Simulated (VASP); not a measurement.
# TiRh (Pm-3m) in VASP: a series of runs

The runs below take TiRh through relaxation of cell and atoms, with r2SCAN.

All numbers are computed with VASP 6.6.1; they aren't measurements. Logs are shortened: lines on timing, memory, paths and dates and some standing lists are left out, and cuts for length are marked.

## 1. The cell of the first run

The structure is cubic, space group Pm-3m (No. 221). The conventional cell has a = 3.115 Å, b = 3.115 Å, c = 3.115 Å, α = 90.00°, β = 90.00°, γ = 90.00°. Within 3.6 Å of Ti (site symmetry m-3m) lie 8 Rh at 2.70 Å and 6 Ti at 3.12 Å. Within 3.6 Å of Rh (site symmetry m-3m) lie 8 Ti at 2.70 Å and 6 Rh at 3.12 Å.

## 2. Relaxation of cell and atoms, r2SCAN

File POSCAR:

```
TiRh
1.0
    3.1152000000      0.0000000000      0.0000000000
    0.0000000000      3.1152000000      0.0000000000
    0.0000000000      0.0000000000      3.1152000000
Ti Rh
1 1
Direct
    0.5000000000      0.5000000000      0.5000000000
    0.0000000000      0.0000000000      0.0000000000
```

File INCAR.step1:

```
SYSTEM = TiRh
PREC     = Accurate       ! precision mode
ENCUT    = 550            ! plane-wave cutoff, eV
ISMEAR   = -1             ! smearing method
SIGMA    = 0.05           ! smearing width, eV
LREAL    = .False.        ! projectors in reciprocal space
LASPH    = .True.         ! aspherical terms in the spheres
NELM     = 120            ! most SCF steps
GGA      = PE             ! functional
ALGO     = Normal         ! electronic algorithm
EDIFF    = 1E-5           ! SCF threshold, eV
LWAVE    = .True.         ! write WAVECAR
LCHARG   = .False.        ! write CHGCAR
GGA_COMPAT= .False.      
IBRION   = 2              ! ionic algorithm
ISIF     = 3              ! what is computed and relaxed
EDIFFG   = -0.005         ! ionic threshold
NELMIN   = 4            
NSW      = 100            ! ionic steps
```

File INCAR.step2:

```
SYSTEM = TiRh
PREC     = Accurate       ! precision mode
ENCUT    = 550            ! plane-wave cutoff, eV
EDIFF    = 1E-7           ! SCF threshold, eV
ISMEAR   = -1             ! smearing method
SIGMA    = 0.05           ! smearing width, eV
LREAL    = .False.        ! projectors in reciprocal space
LASPH    = .True.         ! aspherical terms in the spheres
NELM     = 120            ! most SCF steps
ALGO     = Normal         ! electronic algorithm
ISIF     = 3              ! what is computed and relaxed
LWAVE    = .False.        ! write WAVECAR
LCHARG   = .False.        ! write CHGCAR
METAGGA  = R2SCAN         ! meta-GGA
LMIXTAU  = .True.       
IBRION   = 2              ! ionic algorithm
NSW      = 80             ! ionic steps
EDIFFG   = -0.01          ! ionic threshold
ISTART   = 1            
GGA_COMPAT= .False.      
NELMIN   = 4
```

File KPOINTS:

```
regular mesh
0
Gamma
  7 7 7
  0 0 0
```

Potentials or basis: VASP PAW PBE potentials, release 64 (Ti_sv, Rh_pv).

Command:

```console
> cat potpaw_PBE.64/Ti_sv/POTCAR potpaw_PBE.64/Rh_pv/POTCAR > POTCAR
> cp INCAR.step1 INCAR
> mpirun -np 1 vasp_std > vasp.out
> cp INCAR.step2 INCAR
> mpirun -np 1 vasp_std > vasp.out
```

OUTCAR:

```text
SYSTEM = TiRh
   PREC = Accurate
   ENCUT = 550
   EDIFF = 1E-7
   ISMEAR = -1
   LREAL = .False.
   LASPH = .True.
   NELM = 120
   ISIF = 3
   METAGGA = R2SCAN
   IBRION = 2
   NSW = 80
   EDIFFG = -0.01
   ISTART = 1
   NELMIN = 4

 ion  position               nearest neighbor table
   1  0.500  0.500  0.500-   2 2.70   2 2.70   2 2.70   2 2.70   2 2.70   2 2.70   2 2.70   2 2.70

   2  0.000  0.000  0.000-   1 2.70   1 2.70   1 2.70   1 2.70   1 2.70   1 2.70   1 2.70   1 2.70

  LATTYP: Found a simple cubic cell.
 ALAT       =     3.1152000000

  Lattice vectors:

 A1 = (   3.1152000000,   0.0000000000,   0.0000000000)
 A2 = (   0.0000000000,   3.1152000000,   0.0000000000)
 A3 = (   0.0000000000,   0.0000000000,   3.1152000000)

Analysis of symmetry for initial positions (statically):
=====================================================================
 Subroutine PRICEL returns:
 Original cell was already a primitive cell.

 Routine SETGRP: Setting up the symmetry group for a
 simple cubic supercell.

 Subroutine GETGRP returns: Found 48 space group operations
 (whereof 48 operations were pure point group operations)
 out of a pool of 48 trial point group operations.

The static configuration has the point symmetry O_h .

Analysis of symmetry for dynamics (positions and initial velocities):
=====================================================================
 Subroutine PRICEL returns:
 Original cell was already a primitive cell.

 Routine SETGRP: Setting up the symmetry group for a
 simple cubic supercell.

 Subroutine GETGRP returns: Found 48 space group operations
 (whereof 48 operations were pure point group operations)
 out of a pool of 48 trial point group operations.

The dynamic configuration has the point symmetry O_h .

 Subroutine INISYM returns: Found 48 space group operations
 (whereof 48 operations are pure point group operations),
 and found     1 'primitive' translations

----------------------------------------------------------------------------------------

                                     Primitive cell

  volume of cell :      30.2314

  direct lattice vectors                    reciprocal lattice vectors
[... 67 lines left out ...]
   dimension x,y,z NGX =    24 NGY =   24 NGZ =   24
   dimension x,y,z NGXF=    48 NGYF=   48 NGZF=   48
   ions per type =               1   1
   NGX,Y,Z   is equivalent  to a cutoff of  12.81, 12.81, 12.81 a.u.
   NGXF,Y,Z  is equivalent  to a cutoff of  25.62, 25.62, 25.62 a.u.
 SYSTEM =  TiRh
   PREC   = accura    normal or accurate (medium, high low for compatibility)
   ISTART =      1    job   : 0-new  1-cont  2-samecut
   ICHARG =      0    charge: 1-file 2-atom 10-const
   ISPIN  =      1    spin polarized calculation?
   LNONCOLLINEAR =      F non collinear calculations
   LSORBIT =      F    spin-orbit coupling
   LASPH  =      T    aspherical Exc in radial PAW
   ENCUT  =  550.0 eV  40.42 Ry    6.36 a.u.   5.96  5.96  5.96*2*pi/ulx,y,z
   NELM   =    120;   NELMIN=  4; NELMDL=  0     # of ELM steps
   EDIFF  = 0.1E-06   stopping-criterion for ELM
   LREAL  =      F    real-space projection
   EDIFFG = -.1E-01   stopping-criterion for IOM
   NSW    =     80    number of steps for IOM
   IBRION =      2    ionic relax: 0-MD 1-quasi-New 2-CG
   NFREE  =      1    steps in history (QN), initial steepest desc. (CG)
   ISIF   =      3    stress and relaxation
   ISYM   =      2    0-nonsym 1-usesym 2-fastsym
   POTIM  = 0.5000    time-step for ionic-motion
   TEBEG  =    0.0;   TEEND  =   0.0 temperature during run
   PSTRESS=    0.0 pullay stress
   NELECT =      27.0000    total number of electrons
   NUPDOWN=      -1.0000    fix difference up-down
   EMIN   =  10.00;   EMAX   =-10.00  energy-range for DOS
   EFERMI =   0.00;   METHOD = LEGACY
   ISMEAR =    -1;   SIGMA  =   0.05  broadening in eV -4-tet -1-fermi 0-gaus
   EFERMI_NEDOS =   21; number of points for ismear=-14 and -15
   IALGO  =     38    algorithm
   IMIX   =      4    mixing-type and parameters
     AMIX     =   0.40;   BMIX     =  1.00
     AMIX_MAG =   1.60;   BMIX_MAG =  1.00
  volume/ion in A,a.u.               =      15.12       102.01
  Fermi-wavevector in a.u.,A,eV,Ry     =   1.576559  2.979264 33.817789  2.485537
  Thomas-Fermi vector in A             =   2.677374
   LORBIT       =      0    0 simple, 1 ext, 2 COOP (PROOUT), +10 PAW based schemes
   METAGGA = R2SCAN    functional components
   LHFCALC =     F    Hartree Fock is set to
   AEXX    =    0.0000 exact exchange contribution
   IVDW    =     0    specifies the selected vdW correction
   LEPSILON=     F    determine dielectric tensor
   LRPA    =     F    only Hartree local field effects (RPA)
 conjugate gradient relaxation of ions
 non-spin polarized calculation
  energy-cutoff  :      550.00
  volume of cell :       30.23
 maximum number of plane-waves:       903
 NGX is ok and might be reduce to    24
   NGX = 11   NGY = 11   NGZ = 11

--------------------------------------- Ionic step        1  -------------------------------------------

 number of electron      27.0000005 magnetization

 Free energy of the ion-electron system (eV)
  ---------------------------------------------------
  ext. energy  EPLUGINS =         0.00000000
  ---------------------------------------------------
  free energy    TOTEN  =       -38.63197221 eV

  energy without entropy =      -38.59676532  energy(sigma->0) =      -38.61436876

------------------------ aborting loop because EDIFF is reached ----------------------------------------

  FORCE on cell =-STRESS in cart. coord.  units (eV):
  Direction    XX          YY          ZZ          XY          YZ          ZX
  --------------------------------------------------------------------------------------
  -------------------------------------------------------------------------------------
  Total       -0.7680338     -0.7680338     -0.7680338     -0.0000000     -0.0000000      0.0000000
  in kB      -40.7036293    -40.7036293    -40.7036293     -0.0000000     -0.0000000      0.0000000
  external PRESSURE =     -40.7036293 kB  Pullay stress =       0.0000000 kB
[... 59 lines left out ...]
--------------------------------------- Ionic step        3  -------------------------------------------

 number of electron      27.0000015 magnetization

 Free energy of the ion-electron system (eV)
  ---------------------------------------------------
  ext. energy  EPLUGINS =         0.00000000
  ---------------------------------------------------
  free energy    TOTEN  =       -38.64029232 eV

  energy without entropy =      -38.60616285  energy(sigma->0) =      -38.62322758

 E-fermi :  11.0777     XC(G=0): -14.0118

 val. band max:       11.0730092044   @ k =   0.4286   0.2857   0.2857
 cond. band min:      11.1053313557   @ k =   0.2857   0.1429   0.0000
 fundamental gap:      0.0323221513
 Fermi energy:        11.0777044518

 k-point     1 :       0.0000    0.0000    0.0000
  band No.  band energies     occupation
      1     -48.9681      2.00000
      2     -37.3422      2.00000
      3     -37.3422      2.00000
      4     -37.3422      2.00000
      5     -24.0530      2.00000
      6     -24.0530      2.00000
[... 418 lines left out ...]
  FREE ENERGIE OF THE ION-ELECTRON SYSTEM (eV)
  ---------------------------------------------------
  free  energy   TOTEN  =       -38.6402923169 eV

  energy  without entropy=      -38.6061628467  energy(sigma->0) =      -38.62322758

 reached required accuracy - stopping structural energy minimisation
```

OUTCAR.step1:

```text
SYSTEM = TiRh
   PREC = Accurate
   ENCUT = 550
   ISMEAR = -1
   LREAL = .False.
   LASPH = .True.
   NELM = 120
   GGA = PE
   EDIFF = 1E-5
   IBRION = 2
   ISIF = 3
   EDIFFG = -0.005
[... 382 lines left out ...]
 cond. band min:      10.8324575063   @ k =   0.4286   0.2857   0.2857
 fundamental gap:      0.0536213380
 Fermi energy:        10.8235478111

 k-point     1 :       0.0000    0.0000    0.0000
  band No.  band energies     occupation
      1     -46.7742      2.00000
      2     -36.0258      2.00000
      3     -36.0258      2.00000
      4     -36.0258      2.00000
      5     -22.9067      2.00000
      6     -22.9067      2.00000
[... 418 lines left out ...]
  FREE ENERGIE OF THE ION-ELECTRON SYSTEM (eV)
  ---------------------------------------------------
  free  energy   TOTEN  =       -16.5335111056 eV

  energy  without entropy=      -16.4986191803  energy(sigma->0) =      -16.51606514

 reached required accuracy - stopping structural energy minimisation
```

OSZICAR.step1:

```text
N       E                     dE             d eps       ncg     rms          rms(c)
DAV:   1     0.301047293940E+03    0.30105E+03   -0.15990E+04   680   0.195E+03
DAV:   2     0.276485577901E+01   -0.29828E+03   -0.29505E+03   719   0.544E+02
DAV:   3    -0.179158584881E+02   -0.20681E+02   -0.20242E+02  1120   0.126E+02
[... 67 lines left out ...]
       N       E                     dE             d eps       ncg     rms          rms(c)
DAV:   1    -0.165335113535E+02   -0.47546E-06   -0.49418E-06   340   0.291E-02    0.376E-03
DAV:   2    -0.165335112557E+02    0.97779E-07   -0.45436E-06   340   0.148E-02    0.434E-03
DAV:   3    -0.165335110596E+02    0.19619E-06   -0.19394E-06   340   0.118E-02    0.765E-04
DAV:   4    -0.165335111056E+02   -0.46045E-07   -0.14573E-07   340   0.300E-03
  10 F= -.16533511E+02 E0= -.16516065E+02  d E =-.100826E-05
```

Wall time 3.7 min (1 thread of Intel Xeon 8259CL, shared host); peak memory 0.16 GiB.

Results:

```
Free energy                           : -38.6403 eV
Relaxed volume                        : 14.80 Å³/atom
Relaxed cell                          : a = 3.093 Å, b = 3.093 Å, c = 3.093 Å, α = 90.00°, β = 90.00°, γ = 90.00°
Space group after relaxing (to 0.1 Å) : Pm-3m (No. 221)
Energy gained by relaxing             : 4.2 meV/atom
Ionic steps                           : 3
Pressure after relaxing               : 0.0 GPa
Band gap on the k mesh                : zero (an odd number of electrons rules out a gap without spin polarisation)
```

The path:
| step | energy change (eV) | largest force (eV/Å) | pressure (GPa) | volume (Å³) |
| --- | --- | --- | --- | --- |
| 1 | 0.0000 | 0.0000 | -4.07 | 30.23 |
| 2 | 0.0144 | 0.0000 | 7.46 | 28.58 |
| 3 | -0.0083 | 0.0000 | -0.03 | 29.60 |

Final structure:
```
CELL_PARAMETERS angstrom
3.09325 0.00000 0.00000
0.00000 3.09325 0.00000
0.00000 0.00000 3.09325
ATOMIC_POSITIONS crystal
Ti 0.50000 0.50000 0.50000
Rh 0.00000 0.00000 0.00000
```

Caveat: the PAW data sets were made with another functional, which shifts forces and pressure a little.

## 3. Relaxation of cell and atoms, r2SCAN, target pressure 10 GPa, at which the enthalpy is minimised

POSCAR is that of step 2.

File INCAR.step1:

```
  PREC = Accurate
  ENCUT = 550
  ISMEAR = -1
  SIGMA = 0.05
  LREAL = False
  LASPH = True
  NELM = 120
  GGA = PE
  ALGO = Normal
  EDIFF = 1E-5
  LWAVE = True
  LCHARG = False
  GGA_COMPAT = False
  IBRION = 2
  ISIF = 3
  EDIFFG = -0.005
  NELMIN = 4
  NSW = 100
```

File INCAR.step2:

```
  PREC = Accurate
  ENCUT = 550
  EDIFF = 1E-7
  ISMEAR = -1
  SIGMA = 0.05
  LREAL = False
  LASPH = True
  NELM = 120
  ALGO = Normal
  ISIF = 3
  LWAVE = False
  LCHARG = False
  METAGGA = R2SCAN
  LMIXTAU = True
  IBRION = 2
  NSW = 80
  EDIFFG = -0.01
  PSTRESS = 100.0
  ISTART = 1
  GGA_COMPAT = False
  NELMIN = 4
```

File KPOINTS:

```
Automatic mesh
0
Gamma
  7 7 7
```

Potentials or basis: VASP PAW PBE potentials, release 64 (Ti_sv, Rh_pv).

Command:

```console
> cat potpaw_PBE.64/Ti_sv/POTCAR potpaw_PBE.64/Rh_pv/POTCAR > POTCAR
> cp INCAR.step1 INCAR
> mpirun -np 1 vasp_std > vasp.out
> cp INCAR.step2 INCAR
> mpirun -np 1 vasp_std > vasp.out
```

It took 7.7 min on 1 thread of Intel Xeon 8259CL, shared host; peak memory 0.16 GiB.

It converged, with:

```yaml
Free_energy: -38.6008 eV
Relaxed_volume: 14.14 Å³/atom
Relaxed_cell: a = 3.046 Å, b = 3.046 Å, c = 3.046 Å, α = 90.00°, β = 90.00°, γ = 90.00°
Space_group_after_relaxing_to_0.1_Å: Pm-3m (No. 221)
Energy_change_on_relaxing_the_run_minimises_the_enthalpy: +15.6 meV/atom
Ionic_steps: 7
Pressure_after_relaxing: 10.0 GPa
Band_gap_on_the_k_mesh: zero (an odd number of electrons rules out a gap without spin polarisation)
```

Step by step:
```
step  energy change (eV)  largest force (eV/Å)  pressure (GPa)  volume (Å³)
   1              0.0000                0.0000           -4.07        30.23
   2              0.6580                0.0000           52.19        24.79
   3              0.0262                0.0000            9.33        28.36
   4              0.0302                0.0000            9.88        28.29
   5              0.0325                0.0000           10.19        28.25
   6              0.0289                0.0000            9.75        28.31
   7              0.0312                0.0000           10.00        28.27
```

Final structure:
```
CELL_PARAMETERS angstrom
3.04649 0.00000 0.00000
0.00000 3.04649 0.00000
0.00000 0.00000 3.04649
ATOMIC_POSITIONS crystal
Ti 0.50000 0.50000 0.50000
Rh 0.00000 0.00000 0.00000
```

Levels at points of the mesh, in eV from the Fermi level:
```csv
k point,band 10,band 11,band 12,band 13,band 14,band 15,band 16,band 17
"(0.00, 0.00, 0.00)",-6.03,-2.79,-2.79,-2.79,0.85,0.85,2.71,2.71
```

Caveat: the cell is relaxed towards a set pressure, so the run minimises the enthalpy, not the energy; the PAW data sets were made with another functional, which shifts forces and pressure a little.

(Part 1 of 2 ends here.)
